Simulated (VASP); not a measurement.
# Ca2AsI (R-3m) in VASP: further runs, part 2 of 2

VASP 6.6.1. Earlier steps stand in the parts before.

### Step 3. Single point, r2SCAN (strain +0.000 along x and y, -0.030 along z)

The input, POSCAR:

```
Ca2AsI
1.0
    2.1984991988      1.2693041043      7.2071000000
   -2.1984991988      1.2693041043      7.2071000000
    0.0000000000     -2.5386082085      7.2071000000
Ca As I
2 1 1
Direct
    0.2313000000      0.2313000000      0.2313000000
    0.7687000000      0.7687000000      0.7687000000
    0.5000000000      0.5000000000      0.5000000000
    0.0000000000      0.0000000000      0.0000000000
```

The input, INCAR.step1:

```
SYSTEM = Ca2AsI
  PREC = Accurate
  ENCUT = 520
  ISMEAR = 0
  SIGMA = 0.05
  LREAL = .False.
  LASPH = .True.
  NELM = 80
  NBANDS = 24
  GGA = PE
  ALGO = Normal
  EDIFF = 1E-4
  LWAVE = .True.
  LCHARG = .False.
```

The input, INCAR.step2:

```
SYSTEM = Ca2AsI
  PREC = Accurate
  ENCUT = 520
  EDIFF = 1E-6
  ISMEAR = 0
  SIGMA = 0.05
  LREAL = .False.
  LASPH = .True.
  NELM = 80
  ALGO = Normal
  ISIF = 2
  LWAVE = .False.
  LCHARG = .False.
  METAGGA = R2SCAN
  LMIXTAU = .True.
  NBANDS = 24
  ISTART = 1
```

The input, KPOINTS:

```
regular mesh
0
Gamma
  6 6 6
  0 0 0
```

Potentials or basis: VASP PAW PBE potentials, release 64 (Ca_sv, As, I).

Run with:

```sh
$ cat potpaw_PBE.64/Ca_sv/POTCAR potpaw_PBE.64/As/POTCAR potpaw_PBE.64/I/POTCAR > POTCAR
$ cp INCAR.step1 INCAR
$ mpirun -np 1 vasp_std > vasp.out
$ cp INCAR.step2 INCAR
$ mpirun -np 1 vasp_std > vasp.out
```

OUTCAR:

```text
SYSTEM = Ca2AsI
   PREC = Accurate
   ENCUT = 520
   EDIFF = 1E-6
   ISMEAR = 0
   LREAL = .False.
   LASPH = .True.
   NELM = 80
   ISIF = 2
   METAGGA = R2SCAN
   ISTART = 1

 ion  position               nearest neighbor table
   1  0.231  0.231  0.231-   3 2.90   3 2.90   3 2.90   4 3.36   4 3.36   4 3.36
   2  0.769  0.769  0.769-   3 2.90   3 2.90   3 2.90   4 3.36   4 3.36   4 3.36
   3  0.500  0.500  0.500-   1 2.90   1 2.90   2 2.90   2 2.90   1 2.90   2 2.90
   4  0.000  0.000  0.000-   2 3.36   2 3.36   1 3.36   1 3.36   2 3.36   1 3.36

  LATTYP: Found a trigonal (rhomboedric) cell.
 ALAT       =     7.6411270141
 COS(alpha) =     0.8344352867

  Lattice vectors:

 A1 = (   2.1984991988,   1.2693041043,   7.2071000000)
 A2 = (  -2.1984991988,   1.2693041043,   7.2071000000)
 A3 = (   0.0000000000,  -2.5386082085,   7.2071000000)

Analysis of symmetry for initial positions (statically):
=====================================================================
 Subroutine PRICEL returns:
 Original cell was already a primitive cell.

 Routine SETGRP: Setting up the symmetry group for a
 trigonal (rhombohedral) supercell.

 Subroutine GETGRP returns: Found 12 space group operations
 (whereof 12 operations were pure point group operations)
 out of a pool of 12 trial point group operations.

The static configuration has the point symmetry D_3d.

Analysis of symmetry for dynamics (positions and initial velocities):
=====================================================================
 Subroutine PRICEL returns:
 Original cell was already a primitive cell.

 Routine SETGRP: Setting up the symmetry group for a
 trigonal (rhombohedral) supercell.

 Subroutine GETGRP returns: Found 12 space group operations
 (whereof 12 operations were pure point group operations)
 out of a pool of 12 trial point group operations.

The dynamic configuration has the point symmetry D_3d.

[... 119 lines left out ...]
   IALGO  =     38    algorithm
   IMIX   =      4    mixing-type and parameters
     AMIX     =   0.40;   BMIX     =  1.00
     AMIX_MAG =   1.60;   BMIX_MAG =  1.00
  volume/ion in A,a.u.               =      30.17       203.58
  Fermi-wavevector in a.u.,A,eV,Ry     =   1.051777  1.987570 15.051231  1.106234
  Thomas-Fermi vector in A             =   2.186833
   LORBIT       =      0    0 simple, 1 ext, 2 COOP (PROOUT), +10 PAW based schemes
   METAGGA = R2SCAN    functional components
   LHFCALC =     F    Hartree Fock is set to
   AEXX    =    0.0000 exact exchange contribution
   IVDW    =     0    specifies the selected vdW correction
   LEPSILON=     F    determine dielectric tensor
   LRPA    =     F    only Hartree local field effects (RPA)
 non-spin polarized calculation
 Gauss-broadening in eV      SIGMA  =   0.05
  energy-cutoff  :      520.00
  volume of cell :      120.67
 maximum number of plane-waves:      3262
 NGX is ok and might be reduce to    60
   NGX = 29   NGY = 29   NGZ = 29

 number of electron      32.0000001 magnetization

 Free energy of the ion-electron system (eV)
  ---------------------------------------------------
  ext. energy  EPLUGINS =         0.00000000
  ---------------------------------------------------
  free energy    TOTEN  =       -59.87138553 eV

  energy without entropy =      -59.87138553  energy(sigma->0) =      -59.87138553

 E-fermi :   3.4925     XC(G=0):  -9.1704

 val. band max:        3.2051171290   @ k =   0.0000   0.0000   0.0000
 cond. band min:       5.0976005801   @ k =   0.5000   0.5000   0.0000
 fundamental gap:      1.8924834511
 Fermi energy:         3.4924848410

 k-point     1 :       0.0000    0.0000    0.0000
  band No.  band energies     occupation
      1     -38.7542      2.00000
      2     -38.7423      2.00000
      3     -19.0119      2.00000
      4     -18.9046      2.00000
      5     -18.8698      2.00000
      6     -18.8698      2.00000
[... 637 lines left out ...]
     23       8.5585      0.00000
     24       8.7640      0.00000

 [... further k-points ...]

------------------------ aborting loop because EDIFF is reached ----------------------------------------

  FORCE on cell =-STRESS in cart. coord.  units (eV):
  Direction    XX          YY          ZZ          XY          YZ          ZX
  --------------------------------------------------------------------------------------
  -------------------------------------------------------------------------------------
  Total        0.5350517      0.5350517      1.5710719      0.0000000      0.0000000      0.0000000
  in kB        7.1039928      7.1039928     20.8594503      0.0000000      0.0000000      0.0000000
  external PRESSURE =      11.6891453 kB  Pullay stress =       0.0000000 kB

 VOLUME and BASIS-vectors are now :
 -----------------------------------------------------------------------------
  energy-cutoff  :      520.00
  volume of cell :      120.67
      direct lattice vectors                 reciprocal lattice vectors
     2.198499199  1.269304104  7.207100000     0.227427875  0.131305545  0.046250688
    -2.198499199  1.269304104  7.207100000    -0.227427875  0.131305545  0.046250688
     0.000000000 -2.538608208  7.207100000     0.000000000 -0.262611089  0.046250688

 POSITION                                       TOTAL-FORCE (eV/Angst)
 -----------------------------------------------------------------------------------
      0.00000      0.00000      5.00101        -0.000000      0.000000      0.153591
      0.00000      0.00000     16.62029        -0.000000     -0.000000     -0.153591
      0.00000      0.00000     10.81065         0.000000      0.000000      0.000000
      0.00000      0.00000      0.00000        -0.000000      0.000000     -0.000000
 -----------------------------------------------------------------------------------
    total drift:                                0.000000     -0.000000      0.000000

  FREE ENERGIE OF THE ION-ELECTRON SYSTEM (eV)
  ---------------------------------------------------
  free  energy   TOTEN  =       -59.8713855256 eV

  energy  without entropy=      -59.8713855256  energy(sigma->0) =      -59.87138553
```

OSZICAR.step1:

```text
N       E                     dE             d eps       ncg     rms          rms(c)
DAV:   1     0.251448176984E+03    0.25145E+03   -0.14350E+04  1536   0.118E+03
DAV:   2     0.765933274864E+00   -0.25068E+03   -0.24001E+03  1768   0.325E+02
DAV:   3    -0.156229344998E+02   -0.16389E+02   -0.16238E+02  2552   0.680E+01
DAV:   4    -0.167865415013E+02   -0.11636E+01   -0.11594E+01  2552   0.153E+01
DAV:   5    -0.168259092568E+02   -0.39368E-01   -0.39366E-01  2200   0.209E+00    0.604E+00
DAV:   6    -0.159013763583E+02    0.92453E+00   -0.14135E+00  1936   0.573E+00    0.347E+00
DAV:   7    -0.156680993513E+02    0.23328E+00   -0.13873E+00  1968   0.512E+00    0.124E+00
DAV:   8    -0.156606273211E+02    0.74720E-02   -0.27575E-01  2032   0.244E+00    0.610E-01
DAV:   9    -0.156566156558E+02    0.40117E-02   -0.27873E-02  2232   0.783E-01    0.399E-01
DAV:  10    -0.156569825713E+02   -0.36692E-03   -0.67841E-03  2048   0.431E-01    0.161E-01
DAV:  11    -0.156568302508E+02    0.15232E-03   -0.54576E-04  1952   0.140E-01    0.887E-02
DAV:  12    -0.156568210225E+02    0.92282E-05   -0.37466E-04  1792   0.797E-02
   1 F= -.15656821E+02 E0= -.15656821E+02  d E =-.355253E-11
```

Run time: 9.2 min. Hardware: 1 thread of Intel Xeon Platinum 8488C (Sapphire Rapids), shared host; peak memory 0.59 GiB.

What came out:

- Free energy: -59.8714 eV
- Pressure: 1.2 GPa
- Largest force: 0.154 eV/Å
- Band gap on the k mesh: 1.89 eV (least direct gap 2.18 eV)

Forces on the atoms (eV/Å):
```
Ca   0.000  0.000  0.154
Ca   0.000  0.000 -0.154
As   0.000  0.000  0.000
I    0.000  0.000  0.000
```

Stress tensor (GPa, compression positive):
```
0.71 0.00 0.00
0.00 0.71 0.00
0.00 0.00 2.09
```

Levels at points of the mesh, in eV from the valence-band top:
| k point | band 13 | band 14 | band 15 | band 16 | band 17 | band 18 | band 19 | band 20 |
| --- | --- | --- | --- | --- | --- | --- | --- | --- |
| (0.00, 0.00, 0.00) | -2.69 | -0.34 | 0.00 | 0.00 | 2.93 | 3.38 | 3.38 | 3.81 |
| (0.50, 0.00, 0.00) | -3.11 | -1.98 | -0.67 | -0.30 | 2.68 | 3.46 | 4.42 | 4.85 |
| (0.50, 0.50, 0.00) | -3.11 | -1.50 | -0.30 | -0.29 | 1.89 | 3.43 | 3.69 | 4.56 |
| (0.50, 0.50, 0.50) | -2.65 | -1.43 | -0.18 | -0.18 | 2.92 | 3.72 | 3.72 | 4.08 |

Caveat: the cell differs from its parent crystal (strain +0.000 along x and y, -0.030 along z); the PAW data sets were made with another functional, which shifts forces and pressure a little; spin-orbit coupling is left out, which moves the levels of the heavy elements.

### Step 4. Single point, r2SCAN (strain -0.015 along x and y, +0.000 along z)

The input, POSCAR:

```
Ca2AsI
1.0
    2.1655217108      1.2502645427      7.4300000000
   -2.1655217108      1.2502645427      7.4300000000
    0.0000000000     -2.5005290854      7.4300000000
Ca As I
2 1 1
Direct
    0.2313000000      0.2313000000      0.2313000000
    0.7687000000      0.7687000000      0.7687000000
    0.5000000000      0.5000000000      0.5000000000
    0.0000000000      0.0000000000      0.0000000000
```

The input, INCAR.step1:

```
SYSTEM = Ca2AsI
ALGO = Normal
EDIFF = 1E-4
ENCUT = 520
GGA = PE
ISMEAR = 0
LASPH = .TRUE.
LCHARG = .FALSE.
LREAL = .FALSE.
LWAVE = .TRUE.
NBANDS = 24
NELM = 100
PREC = Accurate
SIGMA = 0.05
```

The input, INCAR.step2:

```
SYSTEM = Ca2AsI
ALGO = Normal
EDIFF = 1E-6
ENCUT = 520
ISIF = 2
ISMEAR = 0
ISTART = 1
LASPH = .TRUE.
LCHARG = .FALSE.
LMIXTAU = .TRUE.
LREAL = .FALSE.
LWAVE = .FALSE.
METAGGA = R2SCAN
NBANDS = 24
NELM = 100
PREC = Accurate
SIGMA = 0.05
```

The input, KPOINTS:

```
k-points
0
G
  6 6 6
  0 0 0
```

Potentials or basis: VASP PAW PBE potentials, release 64 (Ca_sv, As, I).

Run with:

```sh
$ cat potpaw_PBE.64/Ca_sv/POTCAR potpaw_PBE.64/As/POTCAR potpaw_PBE.64/I/POTCAR > POTCAR
$ cp INCAR.step1 INCAR
$ mpirun -np 1 vasp_std > vasp.out
$ cp INCAR.step2 INCAR
$ mpirun -np 1 vasp_std > vasp.out
```

OUTCAR:

```text
SYSTEM = Ca2AsI
   EDIFF = 1E-6
   ENCUT = 520
   ISIF = 2
   ISMEAR = 0
   ISTART = 1
   LASPH = .TRUE.
   LREAL = .FALSE.
   METAGGA = R2SCAN
   NELM = 100
   PREC = Accurate

 ion  position               nearest neighbor table
   1  0.231  0.231  0.231-   3 2.89   3 2.89   3 2.89
   2  0.769  0.769  0.769-   3 2.89   3 2.89   3 2.89
   3  0.500  0.500  0.500-   1 2.89   1 2.89   2 2.89   2 2.89   1 2.89   2 2.89
   4  0.000  0.000  0.000-

  LATTYP: Found a trigonal (rhomboedric) cell.
 ALAT       =     7.8394863165
 COS(alpha) =     0.8473910982

  Lattice vectors:

 A1 = (   2.1655217108,   1.2502645427,   7.4300000000)
 A2 = (  -2.1655217108,   1.2502645427,   7.4300000000)
 A3 = (   0.0000000000,  -2.5005290854,   7.4300000000)

Analysis of symmetry for initial positions (statically):
=====================================================================
 Subroutine PRICEL returns:
 Original cell was already a primitive cell.

 Routine SETGRP: Setting up the symmetry group for a
 trigonal (rhombohedral) supercell.

 Subroutine GETGRP returns: Found 12 space group operations
 (whereof 12 operations were pure point group operations)
 out of a pool of 12 trial point group operations.

The static configuration has the point symmetry D_3d.

Analysis of symmetry for dynamics (positions and initial velocities):
=====================================================================
 Subroutine PRICEL returns:
 Original cell was already a primitive cell.

 Routine SETGRP: Setting up the symmetry group for a
 trigonal (rhombohedral) supercell.

 Subroutine GETGRP returns: Found 12 space group operations
 (whereof 12 operations were pure point group operations)
 out of a pool of 12 trial point group operations.

The dynamic configuration has the point symmetry D_3d.

[... 118 lines left out ...]
   EFERMI_NEDOS =   21; number of points for ismear=-14 and -15
   IALGO  =     38    algorithm
   IMIX   =      4    mixing-type and parameters
     AMIX     =   0.40;   BMIX     =  1.00
     AMIX_MAG =   1.60;   BMIX_MAG =  1.00
  volume/ion in A,a.u.               =      30.17       203.63
  Fermi-wavevector in a.u.,A,eV,Ry     =   1.051695  1.987416 15.048904  1.106063
  Thomas-Fermi vector in A             =   2.186749
   LORBIT       =      0    0 simple, 1 ext, 2 COOP (PROOUT), +10 PAW based schemes
   METAGGA = R2SCAN    functional components
   LHFCALC =     F    Hartree Fock is set to
   AEXX    =    0.0000 exact exchange contribution
   IVDW    =     0    specifies the selected vdW correction
   LEPSILON=     F    determine dielectric tensor
   LRPA    =     F    only Hartree local field effects (RPA)
 non-spin polarized calculation
 Gauss-broadening in eV      SIGMA  =   0.05
  energy-cutoff  :      520.00
  volume of cell :      120.70
 maximum number of plane-waves:      3270
 NGX is ok and might be reduce to    60
   NGX = 29   NGY = 29   NGZ = 29

 number of electron      31.9999999 magnetization

 Free energy of the ion-electron system (eV)
  ---------------------------------------------------
  ext. energy  EPLUGINS =         0.00000000
  ---------------------------------------------------
  free energy    TOTEN  =       -59.88116570 eV

  energy without entropy =      -59.88116570  energy(sigma->0) =      -59.88116570

 E-fermi :   3.5411     XC(G=0):  -9.1659

 val. band max:        3.3019177586   @ k =   0.0000   0.0000   0.0000
 cond. band min:       5.1102566901   @ k =   0.5000   0.5000   0.0000
 fundamental gap:      1.8083389314
 Fermi energy:         3.5410617007

 k-point     1 :       0.0000    0.0000    0.0000
  band No.  band energies     occupation
      1     -38.7227      2.00000
      2     -38.7121      2.00000
      3     -18.9737      2.00000
      4     -18.8696      2.00000
      5     -18.8392      2.00000
      6     -18.8392      2.00000
[... 637 lines left out ...]
     23       8.7071      0.00000
     24       8.8110      0.00000

 [... further k-points ...]

------------------------ aborting loop because EDIFF is reached ----------------------------------------

  FORCE on cell =-STRESS in cart. coord.  units (eV):
  Direction    XX          YY          ZZ          XY          YZ          ZX
  --------------------------------------------------------------------------------------
  -------------------------------------------------------------------------------------
  Total        1.1287373      1.1287373      0.6924137      0.0000000     -0.0000000      0.0000000
  in kB       14.9830061     14.9830061      9.1911893      0.0000000     -0.0000000      0.0000000
  external PRESSURE =      13.0524005 kB  Pullay stress =       0.0000000 kB

 VOLUME and BASIS-vectors are now :
 -----------------------------------------------------------------------------
  energy-cutoff  :      520.00
  volume of cell :      120.70
      direct lattice vectors                 reciprocal lattice vectors
     2.165521711  1.250264543  7.430000000     0.230891243  0.133305121  0.044863167
    -2.165521711  1.250264543  7.430000000    -0.230891243  0.133305121  0.044863167
     0.000000000 -2.500529085  7.430000000     0.000000000 -0.266610243  0.044863167

 POSITION                                       TOTAL-FORCE (eV/Angst)
 -----------------------------------------------------------------------------------
      0.00000      0.00000      5.15568         0.000000      0.000000      0.100770
      0.00000      0.00000     17.13432         0.000000     -0.000000     -0.100770
      0.00000      0.00000     11.14500         0.000000     -0.000000     -0.000000
      0.00000      0.00000      0.00000         0.000000     -0.000000     -0.000000
 -----------------------------------------------------------------------------------
    total drift:                                0.000000     -0.000000      0.000000

  FREE ENERGIE OF THE ION-ELECTRON SYSTEM (eV)
  ---------------------------------------------------
  free  energy   TOTEN  =       -59.8811656951 eV

  energy  without entropy=      -59.8811656951  energy(sigma->0) =      -59.88116570
```

OUTCAR.step1:

```text
SYSTEM = Ca2AsI
   EDIFF = 1E-4
   ENCUT = 520
   GGA = PE
   ISMEAR = 0
[... 878 lines left out ...]
      0.00000      0.00000      5.15568         0.000000      0.000000      0.100759
      0.00000      0.00000     17.13432         0.000000     -0.000000     -0.100759
      0.00000      0.00000     11.14500         0.000000     -0.000000      0.000000
      0.00000      0.00000      0.00000         0.000000     -0.000000     -0.000000
 -----------------------------------------------------------------------------------
    total drift:                                0.000000     -0.000000      0.000000

  FREE ENERGIE OF THE ION-ELECTRON SYSTEM (eV)
  ---------------------------------------------------
  free  energy   TOTEN  =       -15.6672682083 eV

  energy  without entropy=      -15.6672682083  energy(sigma->0) =      -15.66726821
```

It took 8.9 min on 1 thread of Intel Xeon Platinum 8488C (Sapphire Rapids), shared host; peak memory 0.59 GiB.

Results:

| Quantity | Value |
| --- | --- |
| Free energy | -59.8812 eV |
| Pressure | 1.3 GPa |
| Largest force | 0.101 eV/Å |
| Band gap on the k mesh | 1.81 eV (least direct gap 2.13 eV) |

Forces in eV/Å, atoms in the order of the input:
```
Ca   0.000  0.000  0.101
Ca   0.000  0.000 -0.101
As   0.000  0.000  0.000
I    0.000  0.000  0.000
```

Stress tensor (GPa, compression positive):
```
1.50 0.00 0.00
0.00 1.50 0.00
0.00 0.00 0.92
```

Caveat: the cell differs from its parent crystal (strain -0.015 along x and y, +0.000 along z); the PAW data sets were made with another functional, which shifts forces and pressure a little; spin-orbit coupling is left out, which moves the levels of the heavy elements.

### Step 5. The runs side by side

| cell | gap on the mesh (eV) | pressure (GPa) | largest force (eV/Å) |
| --- | --- | --- | --- |
| a = 8.039 Å, angles 30.8°, 4 atoms | 1.70 | 1.5 | 0.05 |
| a = 7.641 Å, angles 33.4°, 4 atoms | 1.89 | 1.2 | 0.15 |
| a = 7.839 Å, angles 32.1°, 4 atoms | 1.81 | 1.3 | 0.10 |

Alike in all rows: task single point; level r2SCAN; potentials or basis VASP PAW PBE potentials, release 64 (Ca_sv, As, I); no spin polarisation; k mesh 6 × 6 × 6; cutoff (eV) 520; smearing gaussian 0.05 eV.

Caveats: the PAW data sets were made with another functional, which shifts forces and pressure a little; spin-orbit coupling is left out, which moves the levels of the heavy elements.

Absolute energies hang on the potentials; compare differences alone.
